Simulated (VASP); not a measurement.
# In2Ag (I4/mcm) in VASP: single point with r2SCAN

Aim: the single point of In2Ag with r2SCAN.

Everything below comes from runs of VASP 6.6.1. Logs are shortened: lines on timing, memory, paths and dates and some standing lists are left out, and cuts for length are marked.

## Step 1: The cell of the first run

The structure is tetragonal, space group I4/mcm (No. 140). Conventional cell: a = 6.902 Å, b = 6.902 Å, c = 5.644 Å, α = 90.00°, β = 90.00°, γ = 90.00°. Within 3.9 Å of In (site symmetry m2m) lie 4 Ag at 2.97 Å and 11 In at 3.03 to 3.69 Å. Within 3.7 Å of Ag (site symmetry 422) lie 2 Ag at 2.82 Å and 8 In at 2.97 Å.

## Step 2: Single point, r2SCAN

Contents of POSCAR:

```
In2Ag
1.0
   -3.4512152290      3.4512152290      2.8219797253
    3.4512152290     -3.4512152290      2.8219797253
    3.4512152290      3.4512152290     -2.8219797253
In Ag
4 2
Direct
    0.6552027688      0.1552027688      0.8104055377
    0.1552027688      0.3447972312      0.5000000000
    0.3447972312      0.8447972312      0.1895944623
    0.8447972312      0.6552027688      0.5000000000
    0.2500000000      0.2500000000      0.0000000000
    0.7500000000      0.7500000000      0.0000000000
```

Contents of INCAR.step1:

```
SYSTEM = In2Ag
PREC = Accurate ; ENCUT = 520
ISMEAR = -1 ; SIGMA = 0.1
LREAL = .FALSE. ; LASPH = .TRUE.
NELM = 80 ; NBANDS = 46
GGA = PE ; ALGO = Normal
EDIFF = 1E-4 ; LWAVE = .TRUE.
LCHARG = .FALSE.
```

Contents of INCAR.step2:

```
SYSTEM = In2Ag
PREC = Accurate ; ENCUT = 520
EDIFF = 1E-7 ; ISMEAR = -1
SIGMA = 0.1 ; LREAL = .FALSE.
LASPH = .TRUE. ; NELM = 80
ALGO = Normal ; ISIF = 2
LWAVE = .FALSE. ; LCHARG = .TRUE.
METAGGA = R2SCAN ; LMIXTAU = .TRUE.
LELF = .TRUE. ; LVHAR = .TRUE.
NBANDS = 46 ; ISTART = 1
```

Contents of KPOINTS:

```
regular mesh
0
G
  7 7 7
  0 0 0
```

Potentials or basis: VASP PAW PBE potentials, release 64 (In_d, Ag).

Command:

```
cat potpaw_PBE.64/In_d/POTCAR potpaw_PBE.64/Ag/POTCAR > POTCAR
cp INCAR.step1 INCAR
mpirun -np 1 vasp_std > vasp.out
cp INCAR.step2 INCAR
mpirun -np 1 vasp_std > vasp.out
```

OUTCAR:

```text
SYSTEM = In2Ag
   PREC = Accurate
   ENCUT = 520
   EDIFF = 1E-7
   ISMEAR = -1
   LREAL = .FALSE.
   LASPH = .TRUE.
   NELM = 80
   ISIF = 2
   METAGGA = R2SCAN
   ISTART = 1

 ion  position               nearest neighbor table
   1  0.655  0.155  0.810-   5 2.97   6 2.97   5 2.97   6 2.97   3 3.03   3 3.37   3 3.37   2 3.54
                             4 3.54   4 3.54   2 3.54   2 3.69   4 3.69   4 3.69   2 3.69
   2  0.155  0.345  0.500-   6 2.97   5 2.97   5 2.97   6 2.97   4 3.03   4 3.37   4 3.37   1 3.54
                             3 3.54   1 3.54   3 3.54   1 3.69   3 3.69   3 3.69   1 3.69
   3  0.345  0.845  0.190-   5 2.97   6 2.97   5 2.97   6 2.97   1 3.03   1 3.37   1 3.37   4 3.54
                             2 3.54   2 3.54   4 3.54   4 3.69   2 3.69   4 3.69   2 3.69
   4  0.845  0.655  0.500-   5 2.97   6 2.97   6 2.97   5 2.97   2 3.03   2 3.37   2 3.37   1 3.54
                             3 3.54   1 3.54   3 3.54   1 3.69   3 3.69   1 3.69   3 3.69
   5  0.250  0.250  0.000-   6 2.82   6 2.82   1 2.97   3 2.97   1 2.97   3 2.97   2 2.97   4 2.97
                             4 2.97   2 2.97
   6  0.750  0.750  0.000-   5 2.82   5 2.82   1 2.97   3 2.97   1 2.97   3 2.97   4 2.97   4 2.97
                             2 2.97   2 2.97

  LATTYP: Found a body centered tetragonal cell.
 ALAT       =     6.9024304580
 C/A-ratio  =     0.8176771189

  Lattice vectors:

 A1 = (  -3.4512152290,   3.4512152290,   2.8219797253)
 A2 = (   3.4512152290,  -3.4512152290,   2.8219797253)
 A3 = (   3.4512152290,   3.4512152290,  -2.8219797253)

Analysis of symmetry for initial positions (statically):
=====================================================================
 Subroutine PRICEL returns:
 Original cell was already a primitive cell.

 Routine SETGRP: Setting up the symmetry group for a
 body centered tetragonal supercell.

 Subroutine GETGRP returns: Found 16 space group operations
 (whereof  8 operations were pure point group operations)
 out of a pool of 16 trial point group operations.

The static configuration has the point symmetry C_4h.
 The point group associated with its full space group is D_4h.

Analysis of symmetry for dynamics (positions and initial velocities):
=====================================================================
 Subroutine PRICEL returns:
 Original cell was already a primitive cell.

 Routine SETGRP: Setting up the symmetry group for a
 body centered tetragonal supercell.

 Subroutine GETGRP returns: Found 16 space group operations
 (whereof  8 operations were pure point group operations)
 out of a pool of 16 trial point group operations.

The dynamic configuration has the point symmetry C_4h.
 The point group associated with its full space group is D_4h.

 Subroutine INISYM returns: Found 16 space group operations
 (whereof  8 operations are pure point group operations),
 and found     1 'primitive' translations

----------------------------------------------------------------------------------------

                                     Primitive cell

  volume of cell :     134.4491

  direct lattice vectors                    reciprocal lattice vectors
    -3.451215229  3.451215229  2.821979725     0.000000000  0.144876505  0.177180578
     3.451215229 -3.451215229  2.821979725     0.144876505  0.000000000  0.177180578
     3.451215229  3.451215229 -2.821979725     0.144876505  0.144876505  0.000000000

  length of vectors
     5.637849119  5.637849119  5.637849119     0.228871490  0.228871490  0.204886318

  position of ions in fractional coordinates (direct lattice)
     0.655202769  0.155202769  0.810405538
     0.155202769  0.344797231  0.500000000
     0.344797231  0.844797231  0.189594462
     0.844797231  0.655202769  0.500000000
     0.250000000  0.250000000  0.000000000
     0.750000000  0.750000000  0.000000000

  ion indices of the primitive-cell ions
   primitive index   ion index
                 1           1
                 2           2
                 3           3
                 4           4
                 5           5
                 6           6

----------------------------------------------------------------------------------------

 KPOINTS: regular mesh

Automatic generation of k-mesh.
 Grid dimensions read from file:
 generate k-points for:    7    7    7

 Generating k-lattice:

  Cartesian coordinates                     Fractional coordinates (reciprocal lattice)
     0.000000000  0.020696644  0.025311511     0.142857143 -0.000000000  0.000000000
     0.020696644  0.000000000  0.025311511    -0.000000000  0.142857143  0.000000000
     0.020696644  0.020696644  0.000000000     0.000000000  0.000000000  0.142857143

  Length of vectors
     0.032695927  0.032695927  0.029269474

  Shift w.r.t. Gamma in fractional coordinates (k-lattice)
     0.000000000  0.000000000  0.000000000

 Subroutine IBZKPT returns following result:
 ===========================================

 Found     40 irreducible k-points:

 Following reciprocal coordinates:
            Coordinates               Weight
  0.000000  0.000000  0.000000      1.000000
  0.142857  0.000000 -0.000000      8.000000
  0.285714 -0.000000  0.000000      8.000000
  0.428571  0.000000 -0.000000      8.000000
  0.142857  0.142857 -0.000000      8.000000
  0.285714  0.142857 -0.000000     16.000000
[... 16 lines left out ...]
 -0.142857  0.285714  0.142857      8.000000
 -0.428571  0.428571  0.142857      8.000000
 [... further k-points ...]
   k-points           NKPTS =     40   k-points in BZ     NKDIM =     40   number of bands    NBANDS=     46
   number of dos      NEDOS =    301   number of ions     NIONS =      6
   total plane-waves  NPLWV =  74088
   dimension x,y,z NGX =    42 NGY =   42 NGZ =   42
   dimension x,y,z NGXF=    84 NGYF=   84 NGZF=   84
   ions per type =               4   2
   NGX,Y,Z   is equivalent  to a cutoff of  12.38, 12.38, 12.38 a.u.
   NGXF,Y,Z  is equivalent  to a cutoff of  24.77, 24.77, 24.77 a.u.
 SYSTEM =  In2Ag
   PREC   = accura    normal or accurate (medium, high low for compatibility)
   ISTART =      1    job   : 0-new  1-cont  2-samecut
   ICHARG =      0    charge: 1-file 2-atom 10-const
   ISPIN  =      1    spin polarized calculation?
   LNONCOLLINEAR =      F non collinear calculations
   LSORBIT =      F    spin-orbit coupling
   LASPH  =      T    aspherical Exc in radial PAW
   ENCUT  =  520.0 eV  38.22 Ry    6.18 a.u.  10.48 10.48 10.48*2*pi/ulx,y,z
   NELM   =     80;   NELMIN=  2; NELMDL=  0     # of ELM steps
   EDIFF  = 0.1E-06   stopping-criterion for ELM
   LREAL  =      F    real-space projection
   EDIFFG = 0.1E-05   stopping-criterion for IOM
   NSW    =      0    number of steps for IOM
   IBRION =     -1    ionic relax: 0-MD 1-quasi-New 2-CG
   NFREE  =      0    steps in history (QN), initial steepest desc. (CG)
   ISIF   =      2    stress and relaxation
   ISYM   =      2    0-nonsym 1-usesym 2-fastsym
   POTIM  = 0.5000    time-step for ionic-motion
   TEBEG  =    0.0;   TEEND  =   0.0 temperature during run
   PSTRESS=    0.0 pullay stress
   NELECT =      74.0000    total number of electrons
   NUPDOWN=      -1.0000    fix difference up-down
   EMIN   =  10.00;   EMAX   =-10.00  energy-range for DOS
   EFERMI =   0.00;   METHOD = LEGACY
   ISMEAR =    -1;   SIGMA  =   0.10  broadening in eV -4-tet -1-fermi 0-gaus
   EFERMI_NEDOS =   21; number of points for ismear=-14 and -15
   IALGO  =     38    algorithm
   IMIX   =      4    mixing-type and parameters
     AMIX     =   0.40;   BMIX     =  1.00
     AMIX_MAG =   1.60;   BMIX_MAG =  1.00
  volume/ion in A,a.u.               =      22.41       151.22
  Fermi-wavevector in a.u.,A,eV,Ry     =   1.341630  2.535313 24.490092  1.799971
  Thomas-Fermi vector in A             =   2.469848
   LORBIT       =      0    0 simple, 1 ext, 2 COOP (PROOUT), +10 PAW based schemes
   METAGGA = R2SCAN    functional components
   LHFCALC =     F    Hartree Fock is set to
   AEXX    =    0.0000 exact exchange contribution
   IVDW    =     0    specifies the selected vdW correction
   LEPSILON=     F    determine dielectric tensor
   LRPA    =     F    only Hartree local field effects (RPA)
 non-spin polarized calculation
  energy-cutoff  :      520.00
  volume of cell :      134.45
 maximum number of plane-waves:      3641
 NGX is ok and might be reduce to    42
   NGX = 21   NGY = 21   NGZ = 21

 number of electron      73.9999981 magnetization

 Free energy of the ion-electron system (eV)
  ---------------------------------------------------
  ext. energy  EPLUGINS =         0.00000000
  ---------------------------------------------------
  free energy    TOTEN  =      -133.27785425 eV

  energy without entropy =     -133.19323209  energy(sigma->0) =     -133.23554317

 E-fermi :   8.2219     XC(G=0): -11.7387

 val. band max:        8.1994295316   @ k =   0.4286   0.0000  -0.0000
 cond. band min:       8.2310867980   @ k =  -0.2857  -0.2857   0.1429
 fundamental gap:      0.0316572663
 Fermi energy:         8.2218995241

 k-point     1 :       0.0000    0.0000    0.0000
  band No.  band energies     occupation
      1      -7.1847      2.00000
      2      -7.1642      2.00000
      3      -7.1309      2.00000
      4      -7.1252      2.00000
      5      -7.1252      2.00000
      6      -7.0939      2.00000
[... 38 lines left out ...]
     45      13.5396      0.00000
     46      13.9441      0.00000

 k-point     2 :       0.1429    0.0000   -0.0000
  band No.  band energies     occupation
      1      -7.1785      2.00000
      2      -7.1674      2.00000
      3      -7.1511      2.00000
      4      -7.1364      2.00000
      5      -7.1104      2.00000
      6      -7.1080      2.00000
[... 38 lines left out ...]
     45      13.6487      0.00000
     46      14.1199      0.00000

 k-point     3 :       0.2857   -0.0000    0.0000
  band No.  band energies     occupation
      1      -7.1908      2.00000
      2      -7.1824      2.00000
      3      -7.1678      2.00000
      4      -7.1188      2.00000
      5      -7.0982      2.00000
      6      -7.0851      2.00000
[... 1018 lines left out ...]
     45      13.8632      0.00000
     46      14.6003      0.00000

 k-point    24 :      -0.4286    0.4286    0.1429
  band No.  band energies     occupation
      1      -7.2265      2.00000
      2      -7.1874      2.00000
      3      -7.1671      2.00000
      4      -7.1409      2.00000
      5      -7.1070      2.00000
      6      -7.0714      2.00000
[... 38 lines left out ...]
     45      13.9531      0.00000
     46      14.0181      0.00000

 [... further k-points ...]

------------------------ aborting loop because EDIFF is reached ----------------------------------------

  FORCE on cell =-STRESS in cart. coord.  units (eV):
  Direction    XX          YY          ZZ          XY          YZ          ZX
  --------------------------------------------------------------------------------------
  -------------------------------------------------------------------------------------
  Total        0.0221034      0.0221034      0.0260182      0.0000000     -0.0000000      0.0000000
  in kB        0.2633971      0.2633971      0.3100483      0.0000000     -0.0000000      0.0000000
  external PRESSURE =       0.2789475 kB  Pullay stress =       0.0000000 kB

 VOLUME and BASIS-vectors are now :
 -----------------------------------------------------------------------------
  energy-cutoff  :      520.00
  volume of cell :      134.45
      direct lattice vectors                 reciprocal lattice vectors
    -3.451215229  3.451215229  2.821979725     0.000000000  0.144876505  0.177180578
     3.451215229 -3.451215229  2.821979725     0.144876505  0.000000000  0.177180578
     3.451215229  3.451215229 -2.821979725     0.144876505  0.144876505  0.000000000

 POSITION                                       TOTAL-FORCE (eV/Angst)
 -----------------------------------------------------------------------------------
      1.07128      4.52249     -0.00000        -0.000343     -0.000343      0.000000
      2.37994      1.07128      0.00000         0.000343     -0.000343      0.000000
      2.37994     -1.07128      2.82198         0.000343      0.000343     -0.000000
      1.07128      2.37994      2.82198        -0.000343      0.000343      0.000000
      0.00000      0.00000      1.41099        -0.000000     -0.000000      0.000000
      0.00000      0.00000      4.23297         0.000000      0.000000      0.000000
 -----------------------------------------------------------------------------------
    total drift:                               -0.000000     -0.000000      0.000000

  FREE ENERGIE OF THE ION-ELECTRON SYSTEM (eV)
  ---------------------------------------------------
  free  energy   TOTEN  =      -133.2778542517 eV

  energy  without entropy=     -133.1932320857  energy(sigma->0) =     -133.23554317
```

Run time: 13 min. Hardware: 1 thread of Intel Xeon Platinum 8488C (Sapphire Rapids), shared host; peak memory 0.4 GiB.

Results:

| Quantity | Value |
| --- | --- |
| Free energy | -133.2779 eV |
| Pressure | 0.0 GPa |
| Band gap on the k mesh | zero (bands 37 and 38 overlap by 2.96 eV) |

Caveat: the PAW data sets were made with another functional, which shifts forces and pressure a little; spin-orbit coupling is left out, which moves the levels of the heavy elements.

The gap in the log of VASP goes by the Fermi energy; the results here count the filled bands.